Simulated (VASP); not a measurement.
# SbAs (R-3m) in VASP: single point with PBEsol

Aim: the single point of SbAs with PBEsol.

Everything below comes from runs of VASP 6.6.1. Logs are shortened: lines on timing, memory, paths and dates and some standing lists are left out, and cuts for length are marked.

## (1) The cell of the first run

The structure is trigonal, space group R-3m (No. 166). The conventional cell has a = 4.104 Å, b = 4.104 Å, c = 11.050 Å, α = 90.00°, β = 90.00°, γ = 120.00°. Within 4.2 Å of Sb (site symmetry -3m) lie 6 As at 3.00 Å and 6 Sb at 4.10 Å. Within 4.2 Å of As (site symmetry -3m) lie 6 Sb at 3.00 Å and 6 As at 4.10 Å.

## (2) Single point, PBEsol (26.87 Å³/atom)

INCAR reads:

```
  ALGO = Normal
  EDIFF = 1E-6
  ENCUT = 520
  GGA = PS
  ISIF = 2
  ISMEAR = -1
  LASPH = T
  LCHARG = F
  LREAL = F
  LWAVE = F
  NBANDS = 12
  NELM = 100
  PREC = Accurate
  SIGMA = 0.05
```

KPOINTS reads:

```
k-points
0
Gamma
  11 11 11
```

POSCAR reads:

```
SbAs
1.0
    2.0522245465      1.1848523943      3.6831779868
   -2.0522245465      1.1848523943      3.6831779868
    0.0000000000     -2.3697047888      3.6831779868
Sb As
1 1
Direct
    0.5000000000      0.5000000000      0.5000000000
    0.0000000000      0.0000000000      0.0000000000
```

Potentials or basis: VASP PAW PBE potentials, release 64 (Sb, As).

On the command line:

```bash
$ cat potpaw_PBE.64/Sb/POTCAR potpaw_PBE.64/As/POTCAR > POTCAR
$ mpirun -np 1 vasp_std > vasp.out
```

OUTCAR:

```text
EDIFF = 1E-6
   ENCUT = 520
   GGA = PS
   ISIF = 2
   ISMEAR = -1
   LASPH = T
   LREAL = F
   NELM = 100
   PREC = Accurate

 ion  position               nearest neighbor table
   1  0.500  0.500  0.500-   2 3.00   2 3.00   2 3.00   2 3.00   2 3.00   2 3.00
   2  0.000  0.000  0.000-   1 3.00   1 3.00   1 3.00   1 3.00   1 3.00   1 3.00

  LATTYP: Found a trigonal (rhomboedric) cell.
 ALAT       =     4.3796462035
 COS(alpha) =     0.5608613182

  Lattice vectors:

 A1 = (   2.0522245465,   1.1848523943,   3.6831779868)
 A2 = (  -2.0522245465,   1.1848523943,   3.6831779868)
 A3 = (   0.0000000000,  -2.3697047888,   3.6831779868)

Analysis of symmetry for initial positions (statically):
=====================================================================
 Subroutine PRICEL returns:
 Original cell was already a primitive cell.

 Routine SETGRP: Setting up the symmetry group for a
 trigonal (rhombohedral) supercell.

 Subroutine GETGRP returns: Found 12 space group operations
 (whereof 12 operations were pure point group operations)
 out of a pool of 12 trial point group operations.

The static configuration has the point symmetry D_3d.

Analysis of symmetry for dynamics (positions and initial velocities):
=====================================================================
 Subroutine PRICEL returns:
 Original cell was already a primitive cell.

 Routine SETGRP: Setting up the symmetry group for a
 trigonal (rhombohedral) supercell.

 Subroutine GETGRP returns: Found 12 space group operations
 (whereof 12 operations were pure point group operations)
 out of a pool of 12 trial point group operations.

The dynamic configuration has the point symmetry D_3d.

 Subroutine INISYM returns: Found 12 space group operations
 (whereof 12 operations are pure point group operations),
 and found     1 'primitive' translations

----------------------------------------------------------------------------------------

                                     Primitive cell

  volume of cell :      53.7357

  direct lattice vectors                    reciprocal lattice vectors
     2.052224547  1.184852394  3.683177987     0.243638056  0.140664498  0.090501555
    -2.052224547  1.184852394  3.683177987    -0.243638056  0.140664498  0.090501555
     0.000000000 -2.369704789  3.683177987     0.000000000 -0.281328995  0.090501555

  length of vectors
     4.379646204  4.379646204  4.379646204     0.295527553  0.295527553  0.295527553

  position of ions in fractional coordinates (direct lattice)
     0.500000000  0.500000000  0.500000000
     0.000000000  0.000000000  0.000000000

  ion indices of the primitive-cell ions
   primitive index   ion index
                 1           1
                 2           2

----------------------------------------------------------------------------------------

 KPOINTS: k-points

Automatic generation of k-mesh.
 Grid dimensions read from file:
 generate k-points for:   11   11   11

 Generating k-lattice:

  Cartesian coordinates                     Fractional coordinates (reciprocal lattice)
     0.022148914  0.012787682  0.008227414     0.090909091  0.000000000  0.000000000
    -0.022148914  0.012787682  0.008227414     0.000000000  0.090909091  0.000000000
     0.000000000 -0.025575363  0.008227414     0.000000000  0.000000000  0.090909091

  Length of vectors
     0.026866141  0.026866141  0.026866141

  Shift w.r.t. Gamma in fractional coordinates (k-lattice)
     0.000000000  0.000000000  0.000000000

 Subroutine IBZKPT returns following result:
 ===========================================

 Found    146 irreducible k-points:

 Following reciprocal coordinates:
            Coordinates               Weight
  0.000000  0.000000  0.000000      1.000000
  0.090909  0.000000  0.000000      6.000000
  0.181818 -0.000000  0.000000      6.000000
  0.272727 -0.000000  0.000000      6.000000
  0.363636 -0.000000  0.000000      6.000000
  0.454545  0.000000  0.000000      6.000000
[... 16 lines left out ...]
 -0.272727  0.181818  0.000000     12.000000
 -0.181818  0.181818  0.000000      6.000000
 [... further k-points ...]
   k-points           NKPTS =    146   k-points in BZ     NKDIM =    146   number of bands    NBANDS=     12
   number of dos      NEDOS =    301   number of ions     NIONS =      2
   total plane-waves  NPLWV =  46656
   dimension x,y,z NGX =    36 NGY =   36 NGZ =   36
   dimension x,y,z NGXF=    72 NGYF=   72 NGZF=   72
   ions per type =               1   1
   NGX,Y,Z   is equivalent  to a cutoff of  13.67, 13.67, 13.67 a.u.
   NGXF,Y,Z  is equivalent  to a cutoff of  27.33, 27.33, 27.33 a.u.
 SYSTEM =  unknown system
   PREC   = accura    normal or accurate (medium, high low for compatibility)
   ISTART =      0    job   : 0-new  1-cont  2-samecut
   ICHARG =      2    charge: 1-file 2-atom 10-const
   ISPIN  =      1    spin polarized calculation?
   LNONCOLLINEAR =      F non collinear calculations
   LSORBIT =      F    spin-orbit coupling
   LASPH  =      T    aspherical Exc in radial PAW
   ENCUT  =  520.0 eV  38.22 Ry    6.18 a.u.   8.14  8.14  8.14*2*pi/ulx,y,z
   NELM   =    100;   NELMIN=  2; NELMDL= -5     # of ELM steps
   EDIFF  = 0.1E-05   stopping-criterion for ELM
   LREAL  =      F    real-space projection
   EDIFFG = 0.1E-04   stopping-criterion for IOM
   NSW    =      0    number of steps for IOM
   IBRION =     -1    ionic relax: 0-MD 1-quasi-New 2-CG
   NFREE  =      0    steps in history (QN), initial steepest desc. (CG)
   ISIF   =      2    stress and relaxation
   ISYM   =      2    0-nonsym 1-usesym 2-fastsym
   POTIM  = 0.5000    time-step for ionic-motion
   TEBEG  =    0.0;   TEEND  =   0.0 temperature during run
   PSTRESS=    0.0 pullay stress
   NELECT =      10.0000    total number of electrons
   NUPDOWN=      -1.0000    fix difference up-down
   EMIN   =  10.00;   EMAX   =-10.00  energy-range for DOS
   EFERMI =   0.00;   METHOD = LEGACY
   ISMEAR =    -1;   SIGMA  =   0.05  broadening in eV -4-tet -1-fermi 0-gaus
   EFERMI_NEDOS =   21; number of points for ismear=-14 and -15
   IALGO  =     38    algorithm
   IMIX   =      4    mixing-type and parameters
     AMIX     =   0.40;   BMIX     =  1.00
     AMIX_MAG =   1.60;   BMIX_MAG =  1.00
  volume/ion in A,a.u.               =      26.87       181.31
  Fermi-wavevector in a.u.,A,eV,Ry     =   0.934660  1.766252 11.885912  0.873590
  Thomas-Fermi vector in A             =   2.061488
   LORBIT       =      0    0 simple, 1 ext, 2 COOP (PROOUT), +10 PAW based schemes
   GGA     = PS    functional components
   LHFCALC =     F    Hartree Fock is set to
   AEXX    =    0.0000 exact exchange contribution
   IVDW    =     0    specifies the selected vdW correction
   LEPSILON=     F    determine dielectric tensor
   LRPA    =     F    only Hartree local field effects (RPA)
 non-spin polarized calculation
  energy-cutoff  :      520.00
  volume of cell :       53.74
 maximum number of plane-waves:      1466
 NGX is ok and might be reduce to    36
   NGX = 17   NGY = 17   NGZ = 17

 number of electron      10.0000000 magnetization

 Free energy of the ion-electron system (eV)
  ---------------------------------------------------
  ext. energy  EPLUGINS =         0.00000000
  ---------------------------------------------------
  free energy    TOTEN  =        -9.44655143 eV

  energy without entropy =       -9.43863029  energy(sigma->0) =       -9.44259086

 E-fermi :   5.5457     XC(G=0):  -9.7608

 val. band max:        5.5345438088   @ k =  -0.4545   0.0909   0.0000
 cond. band min:       5.5612820715   @ k =  -0.4545   0.2727   0.1818
 fundamental gap:      0.0267382627
 Fermi energy:         5.5456891912

 k-point     1 :       0.0000    0.0000    0.0000
  band No.  band energies     occupation
      1      -7.3458      2.00000
      2       0.0871      2.00000
      3       3.2914      2.00000
      4       4.4011      2.00000
      5       4.4011      2.00000
      6       8.9263      0.00000
      7       8.9263      0.00000
      8       9.3533      0.00000
      9      10.3703      0.00000
     10      11.4651      0.00000
     11      11.4651      0.00000
     12      13.2474      0.00000

 k-point     2 :       0.0909    0.0000    0.0000
  band No.  band energies     occupation
      1      -7.2528      2.00000
      2      -0.2038      2.00000
      3       3.3730      2.00000
      4       4.3992      2.00000
      5       4.4322      2.00000
      6       8.5085      0.00000
      7       8.5374      0.00000
      8       8.9104      0.00000
      9      10.6223      0.00000
     10      11.2232      0.00000
     11      11.6796      0.00000
     12      13.7915      0.00000

 k-point     3 :       0.1818   -0.0000    0.0000
  band No.  band energies     occupation
      1      -6.9763      2.00000
      2      -0.9432      2.00000
      3       3.5326      2.00000
      4       4.4107      2.00000
      5       4.5428      2.00000
      6       7.6068      0.00000
      7       7.7280      0.00000
      8       8.0663      0.00000
      9      11.0383      0.00000
     10      11.3574      0.00000
     11      12.2880      0.00000
     12      15.0768      0.00000

 k-point     4 :       0.2727   -0.0000    0.0000
  band No.  band energies     occupation
      1      -6.5252      2.00000
      2      -1.9084      2.00000
      3       3.7138      2.00000
      4       4.4743      2.00000
      5       4.7249      2.00000
      6       6.6477      0.00000
      7       6.8810      0.00000
      8       7.2271      0.00000
      9      11.3525      0.00000
     10      12.4031      0.00000
     11      13.2397      0.00000
     12      16.7203      0.00000

 k-point     5 :       0.3636   -0.0000    0.0000
  band No.  band energies     occupation
      1      -5.9238      2.00000
      2      -2.9242      2.00000
      3       3.9658      2.00000
      4       4.6242      2.00000
      5       4.9243      1.99999
      6       5.8271      0.00716
      7       6.1458      0.00001
      8       6.5138      0.00000
      9      12.1134      0.00000
     10      13.7324      0.00000
     11      14.4851      0.00000
     12      16.2757      0.00000
[... 228 lines left out ...]
      1      -4.9891      2.00000
      2      -3.7110      2.00000
      3       2.2622      2.00000
      4       3.2057      2.00000
      5       3.7441      2.00000
      6       6.6842      0.00000
      7       7.4072      0.00000
      8       9.0249      0.00000
      9      12.7786      0.00000
     10      13.5214      0.00000
     11      15.3799      0.00000
     12      15.9094      0.00000

 k-point    22 :      -0.3636    0.1818    0.0000
  band No.  band energies     occupation
      1      -5.2287      2.00000
      2      -3.4430      2.00000
      3       2.0932      2.00000
      4       3.7579      2.00000
      5       4.1571      2.00000
      6       6.1004      0.00003
      7       6.7494      0.00000
      8       9.4885      0.00000
      9      12.3028      0.00000
     10      13.8248      0.00000
     11      14.5707      0.00000
     12      16.8082      0.00000

 k-point    23 :      -0.2727    0.1818    0.0000
  band No.  band energies     occupation
      1      -5.8339      2.00000
      2      -2.6827      2.00000
      3       2.2014      2.00000
      4       4.4643      2.00000
      5       4.7620      2.00000
      6       5.6140      0.40634
      7       6.1174      0.00002
      8       9.8113      0.00000
      9      11.5349      0.00000
     10      12.6300      0.00000
     11      15.2671      0.00000
     12      16.5510      0.00000

 k-point    24 :      -0.1818    0.1818    0.0000
  band No.  band energies     occupation
      1      -6.3694      2.00000
      2      -1.9279      2.00000
      3       2.6053      2.00000
      4       4.7621      2.00000
      5       5.4782      1.58850
      6       5.6469      0.23320
      7       5.6892      0.10735
      8       9.7541      0.00000
      9      11.0773      0.00000
     10      11.8277      0.00000
     11      14.4256      0.00000
     12      15.1524      0.00000

 [... further k-points ...]
[... 5 lines left out ...]
  --------------------------------------------------------------------------------------
  -------------------------------------------------------------------------------------
  Total       -1.8577532     -1.8577532     -3.2121088      0.0000000      0.0000000      0.0000000
  in kB      -55.3905291    -55.3905291    -95.7718202      0.0000000      0.0000000      0.0000000
  external PRESSURE =     -68.8509595 kB  Pullay stress =       0.0000000 kB

 VOLUME and BASIS-vectors are now :
 -----------------------------------------------------------------------------
  energy-cutoff  :      520.00
  volume of cell :       53.74
      direct lattice vectors                 reciprocal lattice vectors
     2.052224547  1.184852394  3.683177987     0.243638056  0.140664498  0.090501555
    -2.052224547  1.184852394  3.683177987    -0.243638056  0.140664498  0.090501555
     0.000000000 -2.369704789  3.683177987     0.000000000 -0.281328995  0.090501555

 POSITION                                       TOTAL-FORCE (eV/Angst)
 -----------------------------------------------------------------------------------
      0.00000     -0.00000      5.52477         0.000000     -0.000000      0.000000
      0.00000      0.00000      0.00000        -0.000000      0.000000     -0.000000
 -----------------------------------------------------------------------------------
    total drift:                                0.000000      0.000000      0.000000

  FREE ENERGIE OF THE ION-ELECTRON SYSTEM (eV)
  ---------------------------------------------------
  free  energy   TOTEN  =        -9.4465514305 eV

  energy  without entropy=       -9.4386302939  energy(sigma->0) =       -9.44259086
```

Wall time 37 s (1 thread of Intel Xeon 6975P-C (Granite Rapids), shared host); peak memory 0.25 GiB.

Results:

* Free energy: -9.4466 eV
* Pressure: -6.9 GPa
* Band gap on the k mesh: zero (bands 5 and 6 overlap by 0.74 eV)

Levels at points of the mesh, in eV from the Fermi level:
```csv
k point,band 3,band 4,band 5,band 6,band 7,band 8
"(0.00, 0.00, 0.00)",-2.25,-1.14,-1.14,3.38,3.38,3.81
```

Caveat: the cell stands under tension; the PAW data sets were made with another functional, which shifts forces and pressure a little; spin-orbit coupling is left out, which moves the levels of the heavy elements.

The gap in the log of VASP goes by the Fermi energy; the results here count the filled bands.